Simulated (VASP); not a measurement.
# MnSe (Fm-3m) in VASP: single point with PBEsol

Aim: the single point of MnSe with PBEsol.

All numbers are computed with VASP 6.6.1; they aren't measurements. Logs are shortened: lines on timing, memory, paths and dates and some standing lists are left out, and cuts for length are marked.

**1. The cell of the first run**

Symmetry: Fm-3m, No. 225, cubic system. The conventional cell has a = 5.440 Å, b = 5.440 Å, c = 5.440 Å, α = 90.00°, β = 90.00°, γ = 90.00°. Mn (site symmetry m-3m) has 6 Se at 2.72 Å within 3.6 Å. Within 3.6 Å of Se (site symmetry m-3m) lie 6 Mn at 2.72 Å.

**2. Single point, PBEsol, collinear spin, ferromagnetic start**

The input, INCAR:

```
ALGO     = Normal         # electronic algorithm
EDIFF    = 1E-6           # SCF threshold, eV
ENCUT    = 520            # plane-wave cutoff, eV
GGA      = PS             # functional
ISIF     = 2              # what is computed and relaxed
ISMEAR   = -1             # smearing method
ISPIN    = 2              # spin polarisation
LASPH    = T              # aspherical terms in the spheres
LCHARG   = T              # write CHGCAR
LELF     = T              # ELF
LMAXMIX  = 4              # l up to which the mixer works
LORBIT   = 11             # projections on sites
LREAL    = F              # projectors in reciprocal space
LVHAR    = T            
LWAVE    = F              # write WAVECAR
MAGMOM   = 4 0            # initial moments
NBANDS   = 20             # bands
NELM     = 150            # most SCF steps
PREC     = Accurate       # precision mode
SIGMA    = 0.05           # smearing width, eV
```

The input, KPOINTS:

```
k-points
0
Gamma
  7 7 7
```

The input, POSCAR:

```
MnSe
1.0
    0.0000000000      2.7200000000      2.7200000000
    2.7200000000      0.0000000000      2.7200000000
    2.7200000000      2.7200000000      0.0000000000
Mn Se
1 1
Direct
    0.0000000000      0.0000000000      0.0000000000
    0.5000000000      0.5000000000      0.5000000000
```

Potentials or basis: VASP PAW PBE potentials, release 64 (Mn_pv, Se).

Launch:

```
$ cat potpaw_PBE.64/Mn_pv/POTCAR potpaw_PBE.64/Se/POTCAR > POTCAR
$ mpirun -np 1 vasp_std > vasp.out
```

OUTCAR:

```text
EDIFF = 1E-6
   ENCUT = 520
   GGA = PS
   ISIF = 2
   ISMEAR = -1
   ISPIN = 2
   LASPH = T
   LORBIT = 11
   LREAL = F
   NELM = 150
   PREC = Accurate

 ion  position               nearest neighbor table
   1  0.000  0.000  0.000-   2 2.72   2 2.72   2 2.72   2 2.72   2 2.72   2 2.72
   2  0.500  0.500  0.500-   1 2.72   1 2.72   1 2.72   1 2.72   1 2.72   1 2.72

  LATTYP: Found a face centered cubic cell.
 ALAT       =     5.4400000000

  Lattice vectors:

 A1 = (   0.0000000000,   2.7200000000,   2.7200000000)
 A2 = (   2.7200000000,   0.0000000000,   2.7200000000)
 A3 = (   2.7200000000,   2.7200000000,   0.0000000000)

Analysis of symmetry for initial positions (statically):
=====================================================================
 Subroutine PRICEL returns:
 Original cell was already a primitive cell.

 Routine SETGRP: Setting up the symmetry group for a
 face centered cubic supercell.

 Subroutine GETGRP returns: Found 48 space group operations
 (whereof 48 operations were pure point group operations)
 out of a pool of 48 trial point group operations.

The static configuration has the point symmetry O_h .

Analysis of symmetry for dynamics (positions and initial velocities):
=====================================================================
 Subroutine PRICEL returns:
 Original cell was already a primitive cell.

 Routine SETGRP: Setting up the symmetry group for a
 face centered cubic supercell.

 Subroutine GETGRP returns: Found 48 space group operations
 (whereof 48 operations were pure point group operations)
 out of a pool of 48 trial point group operations.

The dynamic configuration has the point symmetry O_h .

Analysis of structural, dynamic, and magnetic symmetry:
=====================================================================
 Subroutine PRICEL returns:
 Original cell was already a primitive cell.

 Routine SETGRP: Setting up the symmetry group for a
 face centered cubic supercell.

 Subroutine GETGRP returns: Found 48 space group operations
 (whereof 48 operations were pure point group operations)
 out of a pool of 48 trial point group operations.

The overall configuration has the point symmetry O_h .

 Subroutine INISYM returns: Found 48 space group operations
 (whereof 48 operations are pure point group operations),
 and found     1 'primitive' translations

----------------------------------------------------------------------------------------

                                     Primitive cell

  volume of cell :      40.2473

  direct lattice vectors                    reciprocal lattice vectors
     0.000000000  2.720000000  2.720000000    -0.183823529  0.183823529  0.183823529
     2.720000000  0.000000000  2.720000000     0.183823529 -0.183823529  0.183823529
     2.720000000  2.720000000  0.000000000     0.183823529  0.183823529 -0.183823529

  length of vectors
     3.846660890  3.846660890  3.846660890     0.318391693  0.318391693  0.318391693

  position of ions in fractional coordinates (direct lattice)
     0.000000000  0.000000000  0.000000000
     0.500000000  0.500000000  0.500000000

  ion indices of the primitive-cell ions
   primitive index   ion index
                 1           1
                 2           2

----------------------------------------------------------------------------------------

 KPOINTS: k-points

Automatic generation of k-mesh.
 Grid dimensions read from file:
 generate k-points for:    7    7    7

 Generating k-lattice:

  Cartesian coordinates                     Fractional coordinates (reciprocal lattice)
    -0.026260504  0.026260504  0.026260504     0.142857143  0.000000000  0.000000000
     0.026260504 -0.026260504  0.026260504     0.000000000  0.142857143  0.000000000
     0.026260504  0.026260504 -0.026260504     0.000000000  0.000000000  0.142857143

  Length of vectors
     0.045484528  0.045484528  0.045484528

  Shift w.r.t. Gamma in fractional coordinates (k-lattice)
     0.000000000  0.000000000  0.000000000

 Subroutine IBZKPT returns following result:
 ===========================================

 Found     20 irreducible k-points:

 Following reciprocal coordinates:
            Coordinates               Weight
  0.000000  0.000000  0.000000      1.000000
  0.142857  0.000000  0.000000      8.000000
  0.285714  0.000000  0.000000      8.000000
  0.428571  0.000000  0.000000      8.000000
  0.142857  0.142857  0.000000      6.000000
  0.285714  0.142857  0.000000     24.000000
[... 12 lines left out ...]
 -0.428571  0.428571  0.142857     24.000000
 -0.285714  0.428571  0.142857     24.000000
   k-points           NKPTS =     20   k-points in BZ     NKDIM =     20   number of bands    NBANDS=     20
   number of dos      NEDOS =    301   number of ions     NIONS =      2
   total plane-waves  NPLWV =  27000
   dimension x,y,z NGX =    30 NGY =   30 NGZ =   30
   dimension x,y,z NGXF=    60 NGYF=   60 NGZF=   60
   ions per type =               1   1
   NGX,Y,Z   is equivalent  to a cutoff of  12.97, 12.97, 12.97 a.u.
   NGXF,Y,Z  is equivalent  to a cutoff of  25.93, 25.93, 25.93 a.u.
 SYSTEM =  unknown system
   PREC   = accura    normal or accurate (medium, high low for compatibility)
   ISTART =      0    job   : 0-new  1-cont  2-samecut
   ICHARG =      2    charge: 1-file 2-atom 10-const
   ISPIN  =      2    spin polarized calculation?
   LNONCOLLINEAR =      F non collinear calculations
   LSORBIT =      F    spin-orbit coupling
   LASPH  =      T    aspherical Exc in radial PAW
   ENCUT  =  520.0 eV  38.22 Ry    6.18 a.u.   7.15  7.15  7.15*2*pi/ulx,y,z
   NELM   =    150;   NELMIN=  2; NELMDL= -5     # of ELM steps
   EDIFF  = 0.1E-05   stopping-criterion for ELM
   LREAL  =      F    real-space projection
   EDIFFG = 0.1E-04   stopping-criterion for IOM
   NSW    =      0    number of steps for IOM
   IBRION =     -1    ionic relax: 0-MD 1-quasi-New 2-CG
   NFREE  =      0    steps in history (QN), initial steepest desc. (CG)
   ISIF   =      2    stress and relaxation
   ISYM   =      2    0-nonsym 1-usesym 2-fastsym
   POTIM  = 0.5000    time-step for ionic-motion
   TEBEG  =    0.0;   TEEND  =   0.0 temperature during run
   PSTRESS=    0.0 pullay stress
   NELECT =      19.0000    total number of electrons
   NUPDOWN=      -1.0000    fix difference up-down
   EMIN   =  10.00;   EMAX   =-10.00  energy-range for DOS
   EFERMI =   0.00;   METHOD = LEGACY
   ISMEAR =    -1;   SIGMA  =   0.05  broadening in eV -4-tet -1-fermi 0-gaus
   EFERMI_NEDOS =   21; number of points for ismear=-14 and -15
   IALGO  =     38    algorithm
   IMIX   =      4    mixing-type and parameters
     AMIX     =   0.40;   BMIX     =  1.00
     AMIX_MAG =   1.60;   BMIX_MAG =  1.00
  volume/ion in A,a.u.               =      20.12       135.80
  Fermi-wavevector in a.u.,A,eV,Ry     =   1.274717  2.408866 22.108155  1.624904
  Thomas-Fermi vector in A             =   2.407469
   LORBIT       =     11    0 simple, 1 ext, 2 COOP (PROOUT), +10 PAW based schemes
   GGA     = PS    functional components
   LHFCALC =     F    Hartree Fock is set to
   AEXX    =    0.0000 exact exchange contribution
   IVDW    =     0    specifies the selected vdW correction
   LEPSILON=     F    determine dielectric tensor
   LRPA    =     F    only Hartree local field effects (RPA)
 spin polarized calculation
  energy-cutoff  :      520.00
  volume of cell :       40.25
 maximum number of plane-waves:      1096
 NGX is ok and might be reduce to    30
   NGX = 15   NGY = 15   NGZ = 15

 number of electron      19.0000015 magnetization       4.6844091

 Free energy of the ion-electron system (eV)
  ---------------------------------------------------
  ext. energy  EPLUGINS =         0.00000000
  ---------------------------------------------------
  free energy    TOTEN  =       -13.99071136 eV

  energy without entropy =      -13.98445591  energy(sigma->0) =      -13.98758363

 E-fermi :   5.5720     XC(G=0): -10.5191

 val. band max:        5.4223288159   @ k =  -0.1429   0.1429   0.0000
 cond. band min:       5.5788922540   @ k =   0.1429   0.1429   0.0000
 fundamental gap:      0.1565634380
 Fermi energy:         5.5719596327

 spin component 1

 k-point     1 :       0.0000    0.0000    0.0000
  band No.  band energies     occupation
      1     -45.0838      1.00000
      2     -45.0838      1.00000
      3     -45.0838      1.00000
      4      -8.9889      1.00000
      5       2.1236      1.00000
      6       2.1236      1.00000
[... 12 lines left out ...]
     19      15.9621      0.00000
     20      15.9621      0.00000
[... 415 lines left out ...]
 k-point    20 :      -0.2857    0.4286    0.1429
  band No.  band energies     occupation
      1     -45.0869      1.00000
      2     -45.0867      1.00000
      3     -45.0853      1.00000
      4      -7.6018      1.00000
      5       0.1600      1.00000
      6       0.3586      1.00000
[... 12 lines left out ...]
     19      20.9896      0.00000
     20      22.1144      0.00000
 Fermi energy:         5.5719596327

 spin component 2

 k-point     1 :       0.0000    0.0000    0.0000
  band No.  band energies     occupation
      1     -40.6454      1.00000
      2     -40.6454      1.00000
      3     -40.6454      1.00000
      4      -8.7402      1.00000
      5       4.2961      1.00000
      6       4.2961      1.00000
[... 12 lines left out ...]
     19      17.4526      0.00000
     20      17.4526      0.00000
[... 415 lines left out ...]
 k-point    20 :      -0.2857    0.4286    0.1429
  band No.  band energies     occupation
      1     -40.6496      1.00000
      2     -40.6493      1.00000
      3     -40.6474      1.00000
      4      -7.4163      1.00000
      5       0.8722      1.00000
      6       0.8921      1.00000
[... 12 lines left out ...]
     19      21.6392      0.00000
     20      22.7403      0.00000

------------------------ aborting loop because EDIFF is reached ----------------------------------------

  FORCE on cell =-STRESS in cart. coord.  units (eV):
  Direction    XX          YY          ZZ          XY          YZ          ZX
  --------------------------------------------------------------------------------------
  -------------------------------------------------------------------------------------
  Total       -1.3207021     -1.3207021     -1.3207021      0.0000000      0.0000000     -0.0000000
  in kB      -52.5749352    -52.5749352    -52.5749352      0.0000000      0.0000000     -0.0000000
  external PRESSURE =     -52.5749352 kB  Pullay stress =       0.0000000 kB

 VOLUME and BASIS-vectors are now :
 -----------------------------------------------------------------------------
  energy-cutoff  :      520.00
  volume of cell :       40.25
      direct lattice vectors                 reciprocal lattice vectors
     0.000000000  2.720000000  2.720000000    -0.183823529  0.183823529  0.183823529
     2.720000000  0.000000000  2.720000000     0.183823529 -0.183823529  0.183823529
     2.720000000  2.720000000  0.000000000     0.183823529  0.183823529 -0.183823529

 POSITION                                       TOTAL-FORCE (eV/Angst)
 -----------------------------------------------------------------------------------
      0.00000      0.00000      0.00000         0.000000      0.000000      0.000000
      2.72000      2.72000      2.72000        -0.000000     -0.000000     -0.000000
 -----------------------------------------------------------------------------------
    total drift:                               -0.000000      0.000000      0.000000

  FREE ENERGIE OF THE ION-ELECTRON SYSTEM (eV)
  ---------------------------------------------------
  free  energy   TOTEN  =       -13.9907113572 eV

  energy  without entropy=      -13.9844559096  energy(sigma->0) =      -13.98758363

 total charge

# of ion       s       p       d       tot
------------------------------------------
    1        0.222   6.157   4.930  11.310
    2        1.449   2.374   0.033   3.855
--------------------------------------------------
tot          1.671   8.531   4.963  15.165

 magnetization (x)

# of ion       s       p       d       tot
------------------------------------------
    1        0.055   0.042   4.135   4.231
    2        0.023   0.056   0.015   0.094
--------------------------------------------------
tot          0.078   0.097   4.149   4.324
```

Wall time 79 s (1 thread of Intel Xeon 8259CL, shared host); peak memory 0.19 GiB.

Results:

```yaml
Free_energy: -13.9907 eV
Pressure: -5.3 GPa
Net_moment: 4.68 μB per cell
Site_moments: Mn +4.23; Se +0.09 μB
Valence_electrons_inside_the_program's_atomic_spheres: Mn 11.31; Se 3.85
```

Caveat: the cell stands under tension; the PAW data sets were made with another functional, which shifts forces and pressure a little; a cell with one magnetic atom can't hold antiferromagnetic order, which such compounds often take; semilocal functionals often make such compounds metallic where correlation or magnetic order opens a gap, which also shifts bond lengths. With open d or f shells a metallic result of PBEsol can be an artefact of self-interaction; +U or a hybrid may open a gap.
